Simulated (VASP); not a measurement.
# ThPb: equation of state with PBE

Crystal: ThPb.

```xyz
4
Lattice="-2.2725 2.2725 5.6440 2.2725 -2.2725 5.6440 2.2725 2.2725 -5.6440" Properties=species:S:1:pos:R:3 pbc="T T T"
Th    0.0000    2.2725    2.8220
Th    0.0000    0.0000    0.0000
Pb    2.2725    0.0000    2.8220
Pb    0.0000    0.0000    5.6440
```

* Program: VASP 6.6.1
* Task: equation of state
* Functional: PBE
* Potentials or basis: VASP PAW PBE potentials, release 64 (Th, Pb_d)
* Cutoff: 520 eV
* k mesh: 8 × 8 × 8
* Occupations: fermi-dirac, width 0.05 eV
* Spin: no spin polarisation

```yaml
Equilibrium_volume: "31.38 Å³/atom (rough: see the caveat)"
Bulk_modulus_at_fixed_shape_and_positions: 67 GPa (rough)
```

Energy against volume, from the lowest point:
| volume (Å³/atom) | energy (meV/atom) |
| --- | --- |
| 27.981 | 92.25 |
| 28.564 | 60.53 |
| 29.147 | 36.10 |
| 29.730 | 18.28 |
| 30.313 | 6.43 |
| 30.896 | 0.00 |

All runs of the series together: 36 min on 1 thread of Intel(R) Xeon(R) Platinum 8488C (Sapphire Rapids), with other jobs on the host.

Caveat: the minimum lies near or beyond the end of the volumes run; the cell was scaled at fixed shape and fractional positions, which overstates the stiffness of a crystal with free parameters, most of all of layers and chains.
